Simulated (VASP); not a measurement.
Write the native input for VASP 6.6.1 that does the following.

```
Task                   : single point
Functional             : PBEsol
Dispersion             : D4
Potentials or basis    : VASP PAW PBE potentials, release 64 (Th, Sb)
Cutoff                 : 520 eV
k mesh                 : 5 × 5 × 5
Occupations            : fermi-dirac, width 0.05 eV
Spin                   : non-collinear spin, zero start, spin-orbit coupling
Starting moments       : [[0.0, 0.0, 0.0], [0.0, 0.0, 0.0]] μB
Dipole correction      : no
Further INCAR settings : ALGO = Fast; EDIFF = 1e-06; NBANDS = 29
```

The structure of ThSb lies in POSCAR:

```
ThSb
1.0
    0.0000000000      3.1590000000      3.1590000000
    3.1590000000      0.0000000000      3.1590000000
    3.1590000000      3.1590000000      0.0000000000
Th Sb
1 1
Direct
    0.0000000000      0.0000000000      0.0000000000
    0.5000000000      0.5000000000      0.5000000000
```

One way to write it, as run:

INCAR

```
SYSTEM = ThSb
  PREC = Accurate
  ENCUT = 520
  EDIFF = 1E-6
  ISMEAR = -1
  SIGMA = 0.05
  LREAL = .FALSE.
  LASPH = .TRUE.
  NELM = 150
  ALGO = Fast
  ISIF = 2
  LWAVE = .FALSE.
  LCHARG = .FALSE.
  LNONCOLLINEAR = .TRUE.
  MAGMOM = 0 0 0 0 0 0
  LORBIT = 11
  LSORBIT = .TRUE.
  GGA_COMPAT = .FALSE.
  LORBMOM = .TRUE.
  LMAXMIX = 6
  GGA = PS
  IVDW = 13
  NBANDS = 29
```

KPOINTS

```
Automatic mesh
0
G
  5 5 5
  0 0 0
```

Potentials or basis: VASP PAW PBE potentials, release 64 (Th, Sb).

Run with:

```console
$ cat potpaw_PBE.64/Th/POTCAR potpaw_PBE.64/Sb/POTCAR > POTCAR
$ mpirun -np 1 vasp_ncl > vasp.out
```

It gave:

```yaml
Pressure: -2.6 GPa
Net_moment: 0.00 μB per cell
Valence_electrons_inside_the_program's_atomic_spheres: Th 9.32; Sb 2.60
Dispersion_energy_per_atom: -0.318 eV
```

Caveat: the PAW data sets were made with another functional, which shifts forces and pressure a little.

Run time: 2.3 min on 1 thread of Intel(R) Xeon(R) Platinum 8488C (Sapphire Rapids), on a shared host, peak memory 0.4 GiB.
